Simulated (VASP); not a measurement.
# CsNa3 (Fm-3m) in VASP: single point with PBEsol

Aim: the single point of CsNa3 with PBEsol.

Program: VASP 6.6.1. These are calculated values, not measurements. Logs are shortened: lines on timing, memory, paths and dates and some standing lists are left out, and cuts for length are marked.

## Step 1: The cell of the first run

It takes space group Fm-3m (No. 225, cubic). Conventional cell: a = 9.462 Å, b = 9.462 Å, c = 9.462 Å, α = 90.00°, β = 90.00°, γ = 90.00°. Cs (site symmetry m-3m) has 14 Na at 4.10 to 4.73 Å within 5.4 Å. Na (site symmetry -43m) has 4 Cs at 4.10 Å and 10 Na at 4.10 to 4.73 Å within 5.4 Å. Within 5.4 Å of Na (site symmetry m-3m) lie 8 Na at 4.10 Å and 6 Cs at 4.73 Å.

## Step 2: Single point, PBEsol

Contents of INCAR:

```
ALGO = Normal
EDIFF = 1E-6
ENCUT = 500
GGA = PS
GGA_COMPAT = F
ISIF = 2
ISMEAR = 1
LASPH = T
LCHARG = F
LREAL = F
LWAVE = F
NBANDS = 23
NELM = 120
PREC = Accurate
SIGMA = 0.1
```

Contents of KPOINTS:

```
k-points
0
Gamma
  5 5 5
```

Contents of POSCAR:

```
CsNa3
1.0
    0.0000000000      4.7311220000      4.7311220000
    4.7311220000      0.0000000000      4.7311220000
    4.7311220000      4.7311220000      0.0000000000
Cs Na
1 3
Direct
    0.0000000000      0.0000000000      0.0000000000
    0.2500000000      0.2500000000      0.2500000000
    0.7500000000      0.7500000000      0.7500000000
    0.5000000000      0.5000000000      0.5000000000
```

Potentials or basis: VASP PAW PBE potentials, release 64 (Cs_sv, Na_pv).

The run is started by

```console
cat potpaw_PBE.64/Cs_sv/POTCAR potpaw_PBE.64/Na_pv/POTCAR > POTCAR
mpirun -np 1 vasp_std > vasp.out
```

OUTCAR:

```text
EDIFF = 1E-6
   ENCUT = 500
   GGA = PS
   ISIF = 2
   ISMEAR = 1
   LASPH = T
   LREAL = F
   NELM = 120
   PREC = Accurate

 ion  position               nearest neighbor table
   1  0.000  0.000  0.000-
   2  0.250  0.250  0.250-
   3  0.750  0.750  0.750-
   4  0.500  0.500  0.500-

  LATTYP: Found a face centered cubic cell.
 ALAT       =     9.4622440000

  Lattice vectors:

 A1 = (   0.0000000000,   4.7311220000,   4.7311220000)
 A2 = (   4.7311220000,   0.0000000000,   4.7311220000)
 A3 = (   4.7311220000,   4.7311220000,   0.0000000000)

Analysis of symmetry for initial positions (statically):
=====================================================================
 Subroutine PRICEL returns:
 Original cell was already a primitive cell.

 Routine SETGRP: Setting up the symmetry group for a
 face centered cubic supercell.

 Subroutine GETGRP returns: Found 48 space group operations
 (whereof 48 operations were pure point group operations)
 out of a pool of 48 trial point group operations.

The static configuration has the point symmetry O_h .

Analysis of symmetry for dynamics (positions and initial velocities):
=====================================================================
 Subroutine PRICEL returns:
 Original cell was already a primitive cell.

 Routine SETGRP: Setting up the symmetry group for a
 face centered cubic supercell.

 Subroutine GETGRP returns: Found 48 space group operations
 (whereof 48 operations were pure point group operations)
 out of a pool of 48 trial point group operations.

The dynamic configuration has the point symmetry O_h .

 Subroutine INISYM returns: Found 48 space group operations
 (whereof 48 operations are pure point group operations),
 and found     1 'primitive' translations

----------------------------------------------------------------------------------------

                                     Primitive cell

  volume of cell :     211.7983

  direct lattice vectors                    reciprocal lattice vectors
     0.000000000  4.731122000  4.731122000    -0.105683176  0.105683176  0.105683176
     4.731122000  0.000000000  4.731122000     0.105683176 -0.105683176  0.105683176
     4.731122000  4.731122000  0.000000000     0.105683176  0.105683176 -0.105683176

  length of vectors
     6.690816898  6.690816898  6.690816898     0.183048631  0.183048631  0.183048631

  position of ions in fractional coordinates (direct lattice)
     0.000000000  0.000000000  0.000000000
     0.250000000  0.250000000  0.250000000
     0.750000000  0.750000000  0.750000000
     0.500000000  0.500000000  0.500000000

  ion indices of the primitive-cell ions
   primitive index   ion index
                 1           1
                 2           2
                 3           3
                 4           4

----------------------------------------------------------------------------------------

 KPOINTS: k-points

Automatic generation of k-mesh.
 Grid dimensions read from file:
 generate k-points for:    5    5    5

 Generating k-lattice:

  Cartesian coordinates                     Fractional coordinates (reciprocal lattice)
    -0.021136635  0.021136635  0.021136635     0.200000000  0.000000000  0.000000000
     0.021136635 -0.021136635  0.021136635     0.000000000  0.200000000  0.000000000
     0.021136635  0.021136635 -0.021136635     0.000000000  0.000000000  0.200000000

  Length of vectors
     0.036609726  0.036609726  0.036609726

  Shift w.r.t. Gamma in fractional coordinates (k-lattice)
     0.000000000  0.000000000  0.000000000

 Subroutine IBZKPT returns following result:
 ===========================================

 Found     10 irreducible k-points:

 Following reciprocal coordinates:
            Coordinates               Weight
  0.000000  0.000000  0.000000      1.000000
  0.200000  0.000000  0.000000      8.000000
  0.400000  0.000000  0.000000      8.000000
  0.200000  0.200000  0.000000      6.000000
  0.400000  0.200000  0.000000     24.000000
 -0.400000  0.200000  0.000000     24.000000
 -0.200000  0.200000  0.000000     12.000000
  0.400000  0.400000  0.000000      6.000000
 -0.400000  0.400000  0.000000     12.000000
 -0.400000  0.400000  0.200000     24.000000
   k-points           NKPTS =     10   k-points in BZ     NKDIM =     10   number of bands    NBANDS=     23
   number of dos      NEDOS =    301   number of ions     NIONS =      4
   total plane-waves  NPLWV = 125000
   dimension x,y,z NGX =    50 NGY =   50 NGZ =   50
   dimension x,y,z NGXF=   100 NGYF=  100 NGZF=  100
   ions per type =               1   3
   NGX,Y,Z   is equivalent  to a cutoff of  12.42, 12.42, 12.42 a.u.
   NGXF,Y,Z  is equivalent  to a cutoff of  24.85, 24.85, 24.85 a.u.
 SYSTEM =  unknown system
   PREC   = accura    normal or accurate (medium, high low for compatibility)
   ISTART =      0    job   : 0-new  1-cont  2-samecut
   ICHARG =      2    charge: 1-file 2-atom 10-const
   ISPIN  =      1    spin polarized calculation?
   LNONCOLLINEAR =      F non collinear calculations
   LSORBIT =      F    spin-orbit coupling
   LASPH  =      T    aspherical Exc in radial PAW
   ENCUT  =  500.0 eV  36.75 Ry    6.06 a.u.  12.20 12.20 12.20*2*pi/ulx,y,z
   NELM   =    120;   NELMIN=  2; NELMDL= -5     # of ELM steps
   EDIFF  = 0.1E-05   stopping-criterion for ELM
   LREAL  =      F    real-space projection
   EDIFFG = 0.1E-04   stopping-criterion for IOM
   NSW    =      0    number of steps for IOM
   IBRION =     -1    ionic relax: 0-MD 1-quasi-New 2-CG
   NFREE  =      0    steps in history (QN), initial steepest desc. (CG)
   ISIF   =      2    stress and relaxation
   ISYM   =      2    0-nonsym 1-usesym 2-fastsym
   POTIM  = 0.5000    time-step for ionic-motion
   TEBEG  =    0.0;   TEEND  =   0.0 temperature during run
   PSTRESS=    0.0 pullay stress
   NELECT =      30.0000    total number of electrons
   NUPDOWN=      -1.0000    fix difference up-down
   EMIN   =  10.00;   EMAX   =-10.00  energy-range for DOS
   EFERMI =   0.00;   METHOD = LEGACY
   ISMEAR =     1;   SIGMA  =   0.10  broadening in eV -4-tet -1-fermi 0-gaus
   EFERMI_NEDOS =   21; number of points for ismear=-14 and -15
   IALGO  =     38    algorithm
   IMIX   =      4    mixing-type and parameters
     AMIX     =   0.40;   BMIX     =  1.00
     AMIX_MAG =   1.60;   BMIX_MAG =  1.00
  volume/ion in A,a.u.               =      52.95       357.32
  Fermi-wavevector in a.u.,A,eV,Ry     =   0.853377  1.612649  9.908482  0.728253
  Thomas-Fermi vector in A             =   1.969810
   LORBIT       =      0    0 simple, 1 ext, 2 COOP (PROOUT), +10 PAW based schemes
   GGA     = PS    functional components
   LHFCALC =     F    Hartree Fock is set to
   AEXX    =    0.0000 exact exchange contribution
   IVDW    =     0    specifies the selected vdW correction
   LEPSILON=     F    determine dielectric tensor
   LRPA    =     F    only Hartree local field effects (RPA)
 non-spin polarized calculation
 Methfessel and Paxton  Order N= 1 SIGMA  =   0.10
  energy-cutoff  :      500.00
  volume of cell :      211.80
 maximum number of plane-waves:      5400
 NGX is ok and might be reduce to    50
   NGX = 25   NGY = 25   NGZ = 25

 number of electron      29.9999982 magnetization

 Free energy of the ion-electron system (eV)
  ---------------------------------------------------
  ext. energy  EPLUGINS =         0.00000000
  ---------------------------------------------------
  free energy    TOTEN  =        -4.89987986 eV

  energy without entropy =       -4.89792721  energy(sigma->0) =       -4.89922898

 E-fermi :   0.1753     XC(G=0):  -6.2395

 val. band max:        0.1567843982   @ k =   0.4000   0.2000   0.0000
 cond. band min:       0.4338350018   @ k =  -0.2000   0.2000   0.0000
 fundamental gap:      0.2770506037
 Fermi energy:         0.1753195862

 k-point     1 :       0.0000    0.0000    0.0000
  band No.  band energies     occupation
      1     -24.7494      2.00000
      2     -24.7494      2.00000
      3     -24.7494      2.00000
      4     -24.7484      2.00000
      5     -24.7484      2.00000
      6     -24.7484      2.00000
[... 15 lines left out ...]
     22       2.9387      0.00000
     23       2.9387      0.00000

 k-point     2 :       0.2000    0.0000    0.0000
  band No.  band energies     occupation
      1     -24.7493      2.00000
      2     -24.7493      2.00000
      3     -24.7493      2.00000
      4     -24.7485      2.00000
      5     -24.7485      2.00000
      6     -24.7485      2.00000
[... 15 lines left out ...]
     22       3.6990      0.00000
     23       3.7993      0.00000

 k-point     3 :       0.4000    0.0000    0.0000
  band No.  band energies     occupation
      1     -24.7491      2.00000
      2     -24.7491      2.00000
      3     -24.7491      2.00000
      4     -24.7488      2.00000
      5     -24.7488      2.00000
      6     -24.7488      2.00000
[... 15 lines left out ...]
     22       3.5816      0.00000
     23       3.5816      0.00000

 k-point     4 :       0.2000    0.2000    0.0000
  band No.  band energies     occupation
      1     -24.7495      2.00000
      2     -24.7495      2.00000
      3     -24.7490      2.00000
      4     -24.7489      2.00000
      5     -24.7484      2.00000
      6     -24.7484      2.00000
[... 15 lines left out ...]
     22       3.4907      0.00000
     23       3.9199      0.00000

 k-point     5 :       0.4000    0.2000    0.0000
  band No.  band energies     occupation
      1     -24.7494      2.00000
      2     -24.7494      2.00000
      3     -24.7493      2.00000
      4     -24.7486      2.00000
      5     -24.7485      2.00000
      6     -24.7484      2.00000
[... 70 lines left out ...]
 k-point     8 :       0.4000    0.4000    0.0000
  band No.  band energies     occupation
      1     -24.7496      2.00000
      2     -24.7496      2.00000
      3     -24.7496      2.00000
      4     -24.7483      2.00000
      5     -24.7483      2.00000
      6     -24.7483      2.00000
[... 15 lines left out ...]
     22       3.6337      0.00000
     23       5.0127      0.00000

 k-point     9 :      -0.4000    0.4000    0.0000
  band No.  band energies     occupation
      1     -24.7497      2.00000
      2     -24.7495      2.00000
      3     -24.7495      2.00000
      4     -24.7484      2.00000
      5     -24.7484      2.00000
      6     -24.7482      2.00000
[... 15 lines left out ...]
     22       3.6341      0.00000
     23       4.8924      0.00000

 k-point    10 :      -0.4000    0.4000    0.2000
  band No.  band energies     occupation
      1     -24.7497      2.00000
      2     -24.7495      2.00000
      3     -24.7491      2.00000
      4     -24.7487      2.00000
      5     -24.7484      2.00000
      6     -24.7483      2.00000
[... 15 lines left out ...]
     22       3.5995      0.00000
     23       4.4940      0.00000

------------------------ aborting loop because EDIFF is reached ----------------------------------------

  FORCE on cell =-STRESS in cart. coord.  units (eV):
  Direction    XX          YY          ZZ          XY          YZ          ZX
  --------------------------------------------------------------------------------------
  -------------------------------------------------------------------------------------
  Total       -0.2270286     -0.2270286     -0.2270286     -0.0000000      0.0000000     -0.0000000
  in kB       -1.7173891     -1.7173891     -1.7173891     -0.0000000      0.0000000     -0.0000000
  external PRESSURE =      -1.7173891 kB  Pullay stress =       0.0000000 kB

 VOLUME and BASIS-vectors are now :
 -----------------------------------------------------------------------------
  energy-cutoff  :      500.00
  volume of cell :      211.80
      direct lattice vectors                 reciprocal lattice vectors
     0.000000000  4.731122000  4.731122000    -0.105683176  0.105683176  0.105683176
     4.731122000  0.000000000  4.731122000     0.105683176 -0.105683176  0.105683176
     4.731122000  4.731122000  0.000000000     0.105683176  0.105683176 -0.105683176

 POSITION                                       TOTAL-FORCE (eV/Angst)
 -----------------------------------------------------------------------------------
      0.00000      0.00000      0.00000         0.000000     -0.000000      0.000000
      2.36556      2.36556      2.36556        -0.000000     -0.000000     -0.000000
      7.09668      7.09668      7.09668         0.000000      0.000000      0.000000
      4.73112      4.73112      4.73112         0.000000     -0.000000      0.000000
 -----------------------------------------------------------------------------------
    total drift:                               -0.000000     -0.000000     -0.000000

  FREE ENERGIE OF THE ION-ELECTRON SYSTEM (eV)
  ---------------------------------------------------
  free  energy   TOTEN  =        -4.8998798631 eV

  energy  without entropy=       -4.8979272092  energy(sigma->0) =       -4.89922898
```

Wall time 30 s (1 thread of Intel Xeon Platinum 8375C at 2.90GHz (Ice Lake), shared host); peak memory 0.34 GiB.

Results:

```
Free energy            : -4.8999 eV
Pressure               : -0.2 GPa
Band gap on the k mesh : zero (bands 15 and 16 overlap by 1.53 eV)
```

Levels at points of the mesh, in eV from the Fermi level:
| k point | band 11 | band 12 | band 13 | band 14 | band 15 | band 16 | band 17 | band 18 | band 19 | band 20 |
| --- | --- | --- | --- | --- | --- | --- | --- | --- | --- | --- |
| (0.00, 0.00, 0.00) | -9.89 | -9.89 | -9.89 | -2.40 | 1.36 | 1.36 | 1.36 | 2.51 | 2.51 | 2.68 |

Caveat: the PAW data sets were made with another functional, which shifts forces and pressure a little; spin-orbit coupling is left out, which moves the levels of the heavy elements.

The gap in the log of VASP goes by the Fermi energy; the results here count the filled bands.